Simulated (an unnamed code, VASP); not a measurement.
**Cross-check of VS between VASP and the unnamed code**

Wanted: the spread between two codes on one cell, functional and k mesh.

Method: plane waves, with VASP 6.6.1 beside it; single point at PBEsol, in the unnamed code.

## Step 1: The structure

The structure is hexagonal, space group P6_3/mmc (No. 194). Conventional cell: a = 3.360 Å, b = 3.360 Å, c = 5.813 Å, α = 90.00°, β = 90.00°, γ = 120.00°. Nearest to V lie 6 S at 2.42 Å. Nearest to S lie 6 V at 2.42 Å. Farther neighbours and most contacts between anions are not listed.

## Step 2: VASP: single point, PBEsol

A single point gives forces, pressure and levels at one fixed geometry, so differences don't come from the geometry; what else differs is listed under the comparison.

Lines of VASP's logs that name or quote its potential files are left out.

INCAR reads:

```
SYSTEM = VS
PREC = Accurate
ENCUT = 400
EDIFF = 1E-05
NELM = 100
ISMEAR = 0
SIGMA = 0.05
LREAL = .FALSE.
ALGO = Normal
GGA = PS
NBANDS = 30
ISPIN = 2
MAGMOM = 2 2 0 0
LASPH = .TRUE.
LMAXMIX = 4
LORBIT = 11
LWAVE = .FALSE.
LCHARG = .FALSE.
KPAR = 4
```

POSCAR reads:

```
VS
1.0
    3.3600000000      0.0000000000      0.0000000000
   -1.6800000000      2.9098453567      0.0000000000
    0.0000000000      0.0000000000      5.8130000000
V S
2 2
Direct
    0.0000000000      0.0000000000      0.5000000000
    0.0000000000      0.0000000000      0.0000000000
    0.6666666667      0.3333333333      0.7500000000
    0.3333333333      0.6666666667      0.2500000000
```

KPOINTS reads:

```
Automatic mesh
0
Gamma
9 9 4
0 0 0
```

PAW data sets: V_sv and S (PBE family, release 64).

On the command line:

```
$ mpirun -np 4 vasp_std
```

Numbers of over 12 decimals in the logs are rounded to 6 here.

Output:

```text
[banner, memory and clock lines left out]
running    4 mpi-ranks, on    1 nodes
 distrk:  each k-point on    1 cores,    4 groups
 distr:  one band on    1 cores,    1 groups

 POSCAR found type information on POSCAR V S
 POSCAR found :  2 types and       4 ions
|                                                                             |
|               ----> ADVICE to this user running VASP <----                  |
|                                                                             |
|     You enforced a specific xc type in the INCAR file but a different       |
|     [... a line on the potential file left out ...]
|     I HOPE YOU KNOW WHAT YOU ARE DOING!                                     |
|                                                                             |

 LDA part: xc-table for (Slater+PW92), standard interpolation
 POSCAR, INCAR and KPOINTS ok, starting setup
 FFT: planning ... GRIDC
 FFT: planning ... GRID_SOFT
 FFT: planning ... GRID
 WAVECAR not read
 entering main loop
       N       E                     dE             d eps       ncg     rms          rms(c)
DAV:   1     0.366108838606E+03    0.36611E+03   -0.17532E+04  4464   0.111E+03
DAV:   2    -0.146453846107E+02   -0.38075E+03   -0.36763E+03  4488   0.378E+02
DAV:   3    -0.341587234847E+02   -0.19513E+02   -0.19128E+02  5162   0.883E+01
DAV:   4    -0.345006428591E+02   -0.34192E+00   -0.34110E+00  5014   0.119E+01
DAV:   5    -0.345068032033E+02   -0.61603E-02   -0.61592E-02  5226   0.153E+00    0.299E+01
DAV:   6    -0.320567591003E+02    0.24500E+01   -0.23236E+01  4992   0.383E+01    0.911E+00
DAV:   7    -0.317675095017E+02    0.28925E+00   -0.52162E+00  4656   0.200E+01    0.861E+00
DAV:   8    -0.316757166373E+02    0.91793E-01   -0.46142E-01  4884   0.513E+00    0.170E+00
DAV:   9    -0.316841712499E+02   -0.84546E-02   -0.24778E-02  5028   0.105E+00    0.674E-01
DAV:  10    -0.316850348740E+02   -0.86362E-03   -0.35083E-03  4902   0.445E-01    0.504E-01
DAV:  11    -0.316862374993E+02   -0.12026E-02   -0.17377E-03  5182   0.232E-01    0.272E-01
DAV:  12    -0.316870443272E+02   -0.80683E-03   -0.50222E-04  4854   0.123E-01    0.208E-01
DAV:  13    -0.316876111690E+02   -0.56684E-03   -0.18392E-04  4632   0.725E-02    0.210E-01
DAV:  14    -0.316899380056E+02   -0.23268E-02   -0.44048E-03  4896   0.375E-01    0.171E-01
DAV:  15    -0.316892714589E+02    0.66655E-03   -0.99745E-04  4700   0.209E-01    0.163E-01
DAV:  16    -0.316897686464E+02   -0.49719E-03   -0.18034E-04  4586   0.896E-02    0.132E-01
DAV:  17    -0.316904856825E+02   -0.71704E-03   -0.17745E-03  5154   0.244E-01    0.547E-02
DAV:  18    -0.316905728699E+02   -0.87187E-04   -0.32012E-04  4578   0.897E-02    0.345E-02
DAV:  19    -0.316905807445E+02   -0.78746E-05   -0.18733E-05  3204   0.284E-02
   1 F= -.31690581E+02 E0= -.31687685E+02  d E =-.579168E-02  mag=     0.0024
```

OUTCAR, selected parts (step 2):

```text
ion  position               nearest neighbor table
   1  0.000  0.000  0.500-   3 2.42   4 2.42   4 2.42   3 2.42   3 2.42   4 2.42   2 2.91   2 2.91

  LATTYP: Found a hexagonal cell.
 ALAT       =     3.3600000000
 C/A-ratio  =     1.7300595238

 Subroutine GETGRP returns: Found 24 space group operations
 (whereof 12 operations were pure point group operations)

The static configuration has the point symmetry D_3d.
 The point group associated with its full space group is D_6h.

 Found     36 irreducible k-points:

   k-points           NKPTS =     36   k-points in BZ     NKDIM =     36   number of bands    NBANDS=     30

   dimension x,y,z NGX =    24 NGY =   24 NGZ =   40
   dimension x,y,z NGXF=    48 NGYF=   48 NGZF=   80

   ENCUT  =  400.0 eV  29.40 Ry    5.42 a.u.   5.48  5.48  9.48*2*pi/ulx,y,z

   NELECT =      38.0000    total number of electrons

 k-points in reciprocal lattice and weights: Automatic mesh
   0.00000000  0.00000000  0.00000000       0.003
   0.11111111  0.00000000  0.00000000       0.019
   0.22222222  0.00000000  0.00000000       0.019
   0.33333333  0.00000000  0.00000000       0.019
   0.44444444  0.00000000  0.00000000       0.019
   0.11111111  0.11111111  0.00000000       0.019
   0.22222222  0.11111111  0.00000000       0.037
   0.33333333  0.11111111  0.00000000       0.037
   0.44444444  0.11111111  0.00000000       0.019
[...]
0.33333333  0.22222222  0.50000000       0.037
   0.33333333  0.33333333  0.50000000       0.006

 average (electrostatic) potential at core
       1 -70.7020       2 -70.7020       3 -83.1171       4 -83.1171

 E-fermi :   9.9604

 spin component 1
 k-point     1 :       0.0000    0.0000    0.0000
  band No.  band energies     occupation
    ...
     17       7.9505      1.00000
     18       8.9063      1.00000
     19       8.9063      1.00000
     20       8.9291      1.00000
     21       8.9291      1.00000
     22      10.6370      0.00000
     23      10.6370      0.00000
     24      11.8475      0.00000
     25      13.5330      0.00000
     26      13.5330      0.00000
    ...

 k-point     2 :       0.1111    0.0000    0.0000
  band No.  band energies     occupation
    ...
     17       7.7320      1.00000
     18       9.0672      1.00000
     19       9.3067      1.00000
     20       9.5200      1.00000
     21       9.5503      1.00000
     22      10.6110      0.00000
     23      10.7361      0.00000
     24      11.8331      0.00000
     25      12.8499      0.00000
     26      13.2883      0.00000
    ...

 k-point     3 :       0.2222    0.0000    0.0000
  band No.  band energies     occupation
    ...
     16       6.6956      1.00000
     17       7.7135      1.00000
     18       9.4370      1.00000
     19       9.7741      1.00000
     20       9.7965      1.00000
     21      10.2708      0.00000
     22      10.5641      0.00000
     23      11.4499      0.00000
     24      11.8278      0.00000
     25      12.0993      0.00000
    ...

 k-point     4 :       0.3333    0.0000    0.0000
  band No.  band energies     occupation
    ...
     15       5.2162      1.00000
     16       6.3428      1.00000
     17       7.5597      1.00000
     18       9.5699      1.00000
     19       9.8515      0.99896
     20      10.3200      0.00000
     21      10.5390      0.00000
     22      10.6113      0.00000
     23      11.5482      0.00000
     24      11.7019      0.00000
    ...

 k-point     5 :       0.4444    0.0000    0.0000
  band No.  band energies     occupation
    ...
     14       4.7765      1.00000
     15       4.9545      1.00000
     16       6.2395      1.00000
     17       7.3632      1.00000
     18       9.2937      1.00000
     19      10.0243      0.03538
     20      10.5508      0.00000
     21      10.6793      0.00000
     22      10.8277      0.00000
     23      11.3714      0.00000
    ...

 k-point     6 :       0.1111    0.1111    0.0000
  band No.  band energies     occupation
    ...
     17       7.8807      1.00000
     18       9.3304      1.00000
     19       9.8122      0.99999
     20       9.8743      0.99253
     21       9.9273      0.82533
     22      10.5429      0.00000
     23      11.2374      0.00000
     24      11.7985      0.00000
     25      12.5540      0.00000
     26      12.6477      0.00000
    ...

  Total       -6.1423100     -6.1423100     -1.0983548      0.0000000     -0.0000000      0.0000000
  in kB     -173.1541086   -173.1541086    -30.9630496      0.0000000     -0.0000000      0.0000000
  external PRESSURE =    -125.7570889 kB  Pullay stress =       0.0000000 kB

  energy-cutoff  :      400.00
  volume of cell :       56.83
      direct lattice vectors                 reciprocal lattice vectors
     3.360000000  0.000000000  0.000000000     0.297619048  0.171830437  0.000000000
    -1.680000000  2.909845357  0.000000000     0.000000000  0.343660875  0.000000000
     0.000000000  0.000000000  5.813000000     0.000000000  0.000000000  0.172028213

 POSITION                                       TOTAL-FORCE (eV/Angst)
 -----------------------------------------------------------------------------------
      0.00000      0.00000      2.90650        -0.000000      0.000000      0.000000
      0.00000      0.00000      0.00000        -0.000000      0.000000      0.000000
      1.68000      0.96995      4.35975         0.000000     -0.000000      0.000000
     -0.00000      1.93990      1.45325        -0.000000      0.000000     -0.000000
 -----------------------------------------------------------------------------------
    total drift:                               -0.000000      0.000000      0.000000

  FREE ENERGIE OF THE ION-ELECTRON SYSTEM (eV)
  ---------------------------------------------------
  free  energy   TOTEN  =       -31.6905807445 eV

  energy  without entropy=      -31.6847890605  energy(sigma->0) =      -31.68768490

 total charge
# of ion       s       p       d       tot
------------------------------------------
    1        2.201   6.180   3.170  11.551
    2        2.201   6.180   3.170  11.551
    3        1.303   2.393   0.000   3.696
    4        1.303   2.393   0.000   3.696
--------------------------------------------------
tot          7.008  17.147   6.340  30.495

 magnetization (x)
# of ion       s       p       d       tot
------------------------------------------
    1       -0.000  -0.000  -0.001  -0.001
    2       -0.000  -0.000  -0.001  -0.001
    3        0.000   0.000   0.000   0.000
    4        0.000   0.000   0.000   0.000
--------------------------------------------------
tot         -0.000   0.000  -0.003  -0.003

[... 6 further parts left out ...]
```

The run ends at a pressure of -12.58 GPa.

(Part 1 of 2 ends here.)

[Lines on the potential files, build, host, timing and source positions are cut from VASP's logs without a mark.]

[Logs are printed without paths, hosts, clocks, repeated set-up lines and the standing remarks that a program may print on its own settings, such as how far it seeks lower states.]

[Hosts, paths, dates, database ids (printed as entryN), source tags and the programs' standing remarks are cut or masked in the printed files.]
